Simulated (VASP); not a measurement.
# InPt3 in VASP: further runs

InPt3 is run at these levels: PBEsol; tasks: electric field gradients.

Program: VASP 6.6.1. These are calculated values, not measurements. Logs are shortened: lines on timing, memory, paths and dates and some standing lists are left out, and cuts for length are marked.

## Step 1: The cell of the first run

The structure is cubic, space group Pm-3m (No. 221). The conventional cell has a = 4.066 Å, b = 4.066 Å, c = 4.066 Å, α = 90.00°, β = 90.00°, γ = 90.00°. Within 3.8 Å of In (site symmetry m-3m) lie 12 Pt at 2.88 Å. Within 3.8 Å of Pt (site symmetry 4/mmm) lie 4 In at 2.88 Å and 8 Pt at 2.88 Å.

## Step 2: Electric field gradients, PBEsol (16.81 Å³/atom)

INCAR reads:

```
SYSTEM = InPt3
ALGO = Normal
EDIFF = 1E-8
ENCUT = 520
GGA = PS
ISIF = 2
ISMEAR = -1
LASPH = .TRUE.
LCHARG = .FALSE.
LEFG = .TRUE.
LREAL = .FALSE.
LWAVE = .FALSE.
NBANDS = 30
NELM = 100
PREC = Accurate
SIGMA = 0.05
```

KPOINTS reads:

```
k-points
0
G
  10 10 10
  0 0 0
```

POSCAR reads:

```
InPt3
1.0
    4.0662159358      0.0000000000      0.0000000000
    0.0000000000      4.0662159358      0.0000000000
    0.0000000000      0.0000000000      4.0662159358
In Pt
1 3
Direct
    0.0000000000      0.0000000000      0.0000000000
    0.5000000000      0.5000000000      0.0000000000
    0.0000000000      0.5000000000      0.5000000000
    0.5000000000      0.0000000000      0.5000000000
```

Potentials or basis: VASP PAW PBE potentials, release 64 (In_d, Pt).

The run is started by

```console
$ cat potpaw_PBE.64/In_d/POTCAR potpaw_PBE.64/Pt/POTCAR > POTCAR
$ mpirun -np 1 vasp_std > vasp.out
```

OUTCAR:

```text
SYSTEM = InPt3
   EDIFF = 1E-8
   ENCUT = 520
   GGA = PS
   ISIF = 2
   ISMEAR = -1
   LASPH = .TRUE.
   LREAL = .FALSE.
   NELM = 100
   PREC = Accurate

 ion  position               nearest neighbor table
   1  0.000  0.000  0.000-   2 2.88   3 2.88   4 2.88   3 2.88   4 2.88   2 2.88   3 2.88   3 2.88
                             2 2.88   4 2.88   4 2.88   2 2.88
   2  0.500  0.500  0.000-   1 2.88   3 2.88   4 2.88   3 2.88   4 2.88   1 2.88   4 2.88   4 2.88
                             1 2.88   3 2.88   3 2.88   1 2.88
   3  0.000  0.500  0.500-   1 2.88   2 2.88   4 2.88   1 2.88   2 2.88   1 2.88   4 2.88   1 2.88
                             2 2.88   4 2.88   2 2.88   4 2.88
   4  0.500  0.000  0.500-   1 2.88   2 2.88   3 2.88   1 2.88   2 2.88   2 2.88   3 2.88   2 2.88
                             1 2.88   3 2.88   1 2.88   3 2.88

  LATTYP: Found a simple cubic cell.
 ALAT       =     4.0662159358

  Lattice vectors:

 A1 = (   4.0662159358,   0.0000000000,   0.0000000000)
 A2 = (   0.0000000000,   4.0662159358,   0.0000000000)
 A3 = (   0.0000000000,   0.0000000000,   4.0662159358)

Analysis of symmetry for initial positions (statically):
=====================================================================
 Subroutine PRICEL returns:
 Original cell was already a primitive cell.

 Routine SETGRP: Setting up the symmetry group for a
 simple cubic supercell.

 Subroutine GETGRP returns: Found 48 space group operations
 (whereof 48 operations were pure point group operations)
 out of a pool of 48 trial point group operations.

The static configuration has the point symmetry O_h .

Analysis of symmetry for dynamics (positions and initial velocities):
=====================================================================
 Subroutine PRICEL returns:
 Original cell was already a primitive cell.

 Routine SETGRP: Setting up the symmetry group for a
 simple cubic supercell.

 Subroutine GETGRP returns: Found 48 space group operations
 (whereof 48 operations were pure point group operations)
 out of a pool of 48 trial point group operations.

The dynamic configuration has the point symmetry O_h .

 Subroutine INISYM returns: Found 48 space group operations
 (whereof 48 operations are pure point group operations),
 and found     1 'primitive' translations

----------------------------------------------------------------------------------------

                                     Primitive cell

  volume of cell :      67.2313

  direct lattice vectors                    reciprocal lattice vectors
     4.066215936  0.000000000  0.000000000     0.245928897  0.000000000  0.000000000
     0.000000000  4.066215936  0.000000000     0.000000000  0.245928897  0.000000000
     0.000000000  0.000000000  4.066215936     0.000000000  0.000000000  0.245928897

  length of vectors
     4.066215936  4.066215936  4.066215936     0.245928897  0.245928897  0.245928897

  position of ions in fractional coordinates (direct lattice)
     0.000000000  0.000000000  0.000000000
     0.500000000  0.500000000  0.000000000
     0.000000000  0.500000000  0.500000000
     0.500000000  0.000000000  0.500000000

  ion indices of the primitive-cell ions
   primitive index   ion index
                 1           1
                 2           2
                 3           3
                 4           4

----------------------------------------------------------------------------------------

 KPOINTS: k-points

Automatic generation of k-mesh.
 Grid dimensions read from file:
 generate k-points for:   10   10   10

 Generating k-lattice:

  Cartesian coordinates                     Fractional coordinates (reciprocal lattice)
[... 43 lines left out ...]
   number of dos      NEDOS =    301   number of ions     NIONS =      4
   total plane-waves  NPLWV =  27000
   dimension x,y,z NGX =    30 NGY =   30 NGZ =   30
   dimension x,y,z NGXF=    60 NGYF=   60 NGZF=   60
   ions per type =               1   3
   NGX,Y,Z   is equivalent  to a cutoff of  12.27, 12.27, 12.27 a.u.
   NGXF,Y,Z  is equivalent  to a cutoff of  24.53, 24.53, 24.53 a.u.
 SYSTEM =  InPt3
   PREC   = accura    normal or accurate (medium, high low for compatibility)
   ISTART =      0    job   : 0-new  1-cont  2-samecut
   ICHARG =      2    charge: 1-file 2-atom 10-const
   ISPIN  =      1    spin polarized calculation?
   LNONCOLLINEAR =      F non collinear calculations
   LSORBIT =      F    spin-orbit coupling
   LASPH  =      T    aspherical Exc in radial PAW
   ENCUT  =  520.0 eV  38.22 Ry    6.18 a.u.   7.56  7.56  7.56*2*pi/ulx,y,z
   NELM   =    100;   NELMIN=  2; NELMDL= -5     # of ELM steps
   EDIFF  = 0.1E-07   stopping-criterion for ELM
   LREAL  =      F    real-space projection
   EDIFFG = 0.1E-06   stopping-criterion for IOM
   NSW    =      0    number of steps for IOM
   IBRION =     -1    ionic relax: 0-MD 1-quasi-New 2-CG
   NFREE  =      0    steps in history (QN), initial steepest desc. (CG)
   ISIF   =      2    stress and relaxation
   ISYM   =      2    0-nonsym 1-usesym 2-fastsym
   POTIM  = 0.5000    time-step for ionic-motion
   TEBEG  =    0.0;   TEEND  =   0.0 temperature during run
   PSTRESS=    0.0 pullay stress
   NELECT =      43.0000    total number of electrons
   NUPDOWN=      -1.0000    fix difference up-down
   EMIN   =  10.00;   EMAX   =-10.00  energy-range for DOS
   EFERMI =   0.00;   METHOD = LEGACY
   ISMEAR =    -1;   SIGMA  =   0.05  broadening in eV -4-tet -1-fermi 0-gaus
   EFERMI_NEDOS =   21; number of points for ismear=-14 and -15
   IALGO  =     38    algorithm
   IMIX   =      4    mixing-type and parameters
     AMIX     =   0.40;   BMIX     =  1.00
     AMIX_MAG =   1.60;   BMIX_MAG =  1.00
  volume/ion in A,a.u.               =      16.81       113.42
  Fermi-wavevector in a.u.,A,eV,Ry     =   1.410503  2.665463 27.069028  1.989517
  Thomas-Fermi vector in A             =   2.532450
   LORBIT       =      0    0 simple, 1 ext, 2 COOP (PROOUT), +10 PAW based schemes
   GGA     = PS    functional components
   LHFCALC =     F    Hartree Fock is set to
   AEXX    =    0.0000 exact exchange contribution
   IVDW    =     0    specifies the selected vdW correction
   LEPSILON=     F    determine dielectric tensor
   LRPA    =     F    only Hartree local field effects (RPA)
 non-spin polarized calculation
  energy-cutoff  :      520.00
  volume of cell :       67.23
 maximum number of plane-waves:      1856
   NGX = 15   NGY = 15   NGZ = 15

 number of electron      42.9999978 magnetization

 Free energy of the ion-electron system (eV)
  ---------------------------------------------------
  ext. energy  EPLUGINS =         0.00000000
  ---------------------------------------------------
  free energy    TOTEN  =       -25.25085711 eV

  energy without entropy =      -25.22484655  energy(sigma->0) =      -25.23785183

 E-fermi :   9.9809     XC(G=0): -12.9011

 val. band max:        9.9784665642   @ k =   0.3000   0.2000   0.1000
 cond. band min:       9.9965920708   @ k =   0.0000   0.0000   0.0000
 fundamental gap:      0.0181255066
 Fermi energy:         9.9809249973

 k-point     1 :       0.0000    0.0000    0.0000
  band No.  band energies     occupation
      1      -4.1332      2.00000
      2      -4.1332      2.00000
      3      -4.0825      2.00000
      4      -4.0825      2.00000
      5      -4.0825      2.00000
      6      -0.0571      2.00000
[... 781 lines left out ...]
     29      19.4404      0.00000
     30      20.2181      0.00000

 [... further k-points ...]

------------------------ aborting loop because EDIFF is reached ----------------------------------------

  FORCE on cell =-STRESS in cart. coord.  units (eV):
  Direction    XX          YY          ZZ          XY          YZ          ZX
  --------------------------------------------------------------------------------------
  -------------------------------------------------------------------------------------
  Total       -4.5708039     -4.5708039     -4.5708039      0.0000000     -0.0000000      0.0000000
  in kB     -108.9260764   -108.9260764   -108.9260764      0.0000000     -0.0000000      0.0000000
  external PRESSURE =    -108.9260764 kB  Pullay stress =       0.0000000 kB

 VOLUME and BASIS-vectors are now :
 -----------------------------------------------------------------------------
  energy-cutoff  :      520.00
  volume of cell :       67.23
      direct lattice vectors                 reciprocal lattice vectors
     4.066215936  0.000000000  0.000000000     0.245928897  0.000000000  0.000000000
     0.000000000  4.066215936  0.000000000     0.000000000  0.245928897  0.000000000
     0.000000000  0.000000000  4.066215936     0.000000000  0.000000000  0.245928897

 POSITION                                       TOTAL-FORCE (eV/Angst)
 -----------------------------------------------------------------------------------
      0.00000      0.00000      0.00000         0.000000      0.000000      0.000000
      2.03311      2.03311      0.00000         0.000000      0.000000      0.000000
      0.00000      2.03311      2.03311         0.000000      0.000000      0.000000
      2.03311      0.00000      2.03311         0.000000      0.000000      0.000000
 -----------------------------------------------------------------------------------
    total drift:                                0.000000      0.000000     -0.000000

  FREE ENERGIE OF THE ION-ELECTRON SYSTEM (eV)
  ---------------------------------------------------
  free  energy   TOTEN  =       -25.2508571126 eV

  energy  without entropy=      -25.2248465460  energy(sigma->0) =      -25.23785183

 Electric field gradients (V/A^2)
---------------------------------------------------------------------
 ion       V_xx      V_yy      V_zz      V_xy      V_xz      V_yz
---------------------------------------------------------------------
   1      -0.000     0.000    -0.000     0.000     0.000     0.000
   2      39.452    39.452   -78.904    -0.000     0.000    -0.000
   3     -78.904    39.452    39.452    -0.000     0.000     0.000
   4      39.452   -78.904    39.452    -0.000     0.000    -0.000
---------------------------------------------------------------------

 Electric field gradients after diagonalization (V/A^2)
 (convention: |V_zz| > |V_xx| > |V_yy|)
----------------------------------------------------------------------
 ion       V_xx      V_yy      V_zz     asymmetry (V_yy - V_xx)/ V_zz
----------------------------------------------------------------------
   1       0.000    -0.000    -0.000       0.601
   2      39.452    39.452   -78.904       0.000
   3      39.452    39.452   -78.904       0.000
   4      39.452    39.452   -78.904       0.000
----------------------------------------------------------------------

           NMR quadrupolar parameters

 Cq : quadrupolar parameter    Cq=e*Q*V_zz/h
 eta: asymmetry parameters     (V_yy - V_xx)/ V_zz
 Q  : nuclear electric quadrupole moment in mb (millibarn)
----------------------------------------------------------------------
 ion       Cq(MHz)       eta       Q (mb)
----------------------------------------------------------------------
   1      -0.000       0.601       1.000
   2      -0.191       0.000       1.000
   3      -0.191       0.000       1.000
   4      -0.191       0.000       1.000
----------------------------------------------------------------------
```

It took 43 s on 1 thread of Intel Xeon 6975P-C (Granite Rapids), shared host; peak memory 0.23 GiB.

What came out:

* Free energy: -25.2509 eV
* Pressure: -10.9 GPa
* Band gap on the k mesh: zero (an odd number of electrons rules out a gap without spin polarisation)
* Largest electric field gradient by atom: In +0.0; Pt -78.9 V/Å²

Electric field gradients, principal values (V/Å²):
| atom | least | middle | greatest (by size) |
| --- | --- | --- | --- |
| 1 In | 0.000 | 0.000 | 0.000 |
| 2 Pt | 39.452 | 39.452 | -78.904 |
| 3 Pt | 39.452 | 39.452 | -78.904 |
| 4 Pt | 39.452 | 39.452 | -78.904 |

Caveat: the cell stands under tension; without QUAD_EFG the Cq values of the log hold for a quadrupole moment of 1 mb, not for the nuclei; the PAW data sets were made with another functional, which shifts forces and pressure a little; spin-orbit coupling is left out, which moves the levels of the heavy elements.

## Step 3: Electric field gradients, PBEsol (equal xx and yy strain of -1 %)

INCAR reads:

```
ALGO     = Normal         # electronic algorithm
EDIFF    = 1E-8           # SCF threshold, eV
ENCUT    = 520            # plane-wave cutoff, eV
GGA      = PS             # functional
ISIF     = 2              # what is computed and relaxed
ISMEAR   = -1             # smearing method
LASPH    = T              # aspherical terms in the spheres
LCHARG   = F              # write CHGCAR
LEFG     = T            
LREAL    = F              # projectors in reciprocal space
LWAVE    = F              # write WAVECAR
NBANDS   = 30             # bands
NELM     = 80             # most SCF steps
PREC     = Accurate       # precision mode
SIGMA    = 0.05           # smearing width, eV
```

KPOINTS reads:

```
k-points
0
Gamma
  10 10 10
```

POSCAR reads:

```
InPt3
1.0
    3.9481200000      0.0000000000      0.0000000000
    0.0000000000      3.9481200000      0.0000000000
    0.0000000000      0.0000000000      3.9880000000
In Pt
1 3
Direct
    0.0000000000      0.0000000000      0.0000000000
    0.5000000000      0.5000000000      0.0000000000
    0.0000000000      0.5000000000      0.5000000000
    0.5000000000      0.0000000000      0.5000000000
```

Potentials or basis: VASP PAW PBE potentials, release 64 (In_d, Pt).

The run is started by

```console
$ cat potpaw_PBE.64/In_d/POTCAR potpaw_PBE.64/Pt/POTCAR > POTCAR
$ mpirun -np 1 vasp_std > vasp.out
```

OUTCAR:

```text
EDIFF = 1E-8
   ENCUT = 520
   GGA = PS
   ISIF = 2
   ISMEAR = -1
   LASPH = T
   LREAL = F
   NELM = 80
   PREC = Accurate

 ion  position               nearest neighbor table
   1  0.000  0.000  0.000-   2 2.79   2 2.79   2 2.79   2 2.79   4 2.81   3 2.81   3 2.81   3 2.81
                             4 2.81   4 2.81   4 2.81   3 2.81
   2  0.500  0.500  0.000-   1 2.79   1 2.79   1 2.79   1 2.79   4 2.81   3 2.81   4 2.81   4 2.81
                             4 2.81   3 2.81   3 2.81   3 2.81
   3  0.000  0.500  0.500-   4 2.79   4 2.79   4 2.79   4 2.79   2 2.81   1 2.81   2 2.81   1 2.81
                             2 2.81   1 2.81   2 2.81   1 2.81
   4  0.500  0.000  0.500-   3 2.79   3 2.79   3 2.79   3 2.79   2 2.81   2 2.81   2 2.81   2 2.81
                             1 2.81   1 2.81   1 2.81   1 2.81

  LATTYP: Found a simple tetragonal cell.
 ALAT       =     3.9481200000
[... 1026 lines left out ...]
   2      47.465    47.465   -94.930     0.000    -0.000     0.000
   3     -97.765    44.181    53.584    -0.000    -0.000     0.000
   4      44.181   -97.765    53.584     0.000     0.000     0.000
---------------------------------------------------------------------

 Electric field gradients after diagonalization (V/A^2)
 (convention: |V_zz| > |V_xx| > |V_yy|)
----------------------------------------------------------------------
 ion       V_xx      V_yy      V_zz     asymmetry (V_yy - V_xx)/ V_zz
----------------------------------------------------------------------
   1      -0.855    -0.855     1.710       0.000
   2      47.465    47.465   -94.930       0.000
   3      53.584    44.181   -97.765       0.096
   4      53.584    44.181   -97.765       0.096
----------------------------------------------------------------------

           NMR quadrupolar parameters

 Cq : quadrupolar parameter    Cq=e*Q*V_zz/h
 eta: asymmetry parameters     (V_yy - V_xx)/ V_zz
 Q  : nuclear electric quadrupole moment in mb (millibarn)
----------------------------------------------------------------------
 ion       Cq(MHz)       eta       Q (mb)
----------------------------------------------------------------------
   1       0.004       0.000       1.000
   2      -0.230       0.000       1.000
   3      -0.236       0.096       1.000
   4      -0.236       0.096       1.000
----------------------------------------------------------------------
```

It took 5.6 min on 1 thread of Intel Xeon 8259CL, shared host; peak memory 0.33 GiB.

Results:

- Free energy: -25.3499 eV
- Pressure: 5.7 GPa
- Band gap on the k mesh: zero (an odd number of electrons rules out a gap without spin polarisation)
- Largest electric field gradient by atom: In +1.7; Pt -94.9, -97.8 (each value once) V/Å²

Levels at points of the mesh, in eV from the Fermi level:
| k point | band 20 | band 21 | band 22 | band 23 | band 24 | band 25 |
| --- | --- | --- | --- | --- | --- | --- |
| (0.00, 0.00, 0.00) | 0.29 | 0.29 | 0.51 | 0.51 | 0.60 | 5.92 |
| (0.50, 0.00, 0.00) | -1.96 | -0.77 | 0.51 | 4.13 | 5.85 | 5.99 |
| (0.50, 0.50, 0.00) | -1.62 | -1.58 | -0.51 | 1.62 | 1.62 | 7.24 |
| (0.00, 0.00, 0.50) | -1.98 | -0.70 | 0.60 | 4.24 | 5.84 | 5.84 |
| (0.50, 0.00, 0.50) | -1.67 | -1.63 | -0.55 | 1.53 | 1.53 | 7.36 |
| (0.50, 0.50, 0.50) | -1.52 | -0.43 | 0.06 | 0.10 | 0.10 | 3.36 |

Electric field gradients, principal values (V/Å²):
```csv
atom,least,middle,greatest (by size)
1 In,-0.855,-0.855,1.710
2 Pt,47.465,47.465,-94.930
3 Pt,44.181,53.584,-97.765
4 Pt,44.181,53.584,-97.765
```

Caveat: the cell differs from its parent crystal (equal xx and yy strain of -1 %); the cell stands under pressure; without QUAD_EFG the Cq values of the log hold for a quadrupole moment of 1 mb, not for the nuclei; the PAW data sets were made with another functional, which shifts forces and pressure a little; spin-orbit coupling is left out, which moves the levels of the heavy elements.

(Part 1 of 2 ends here.)
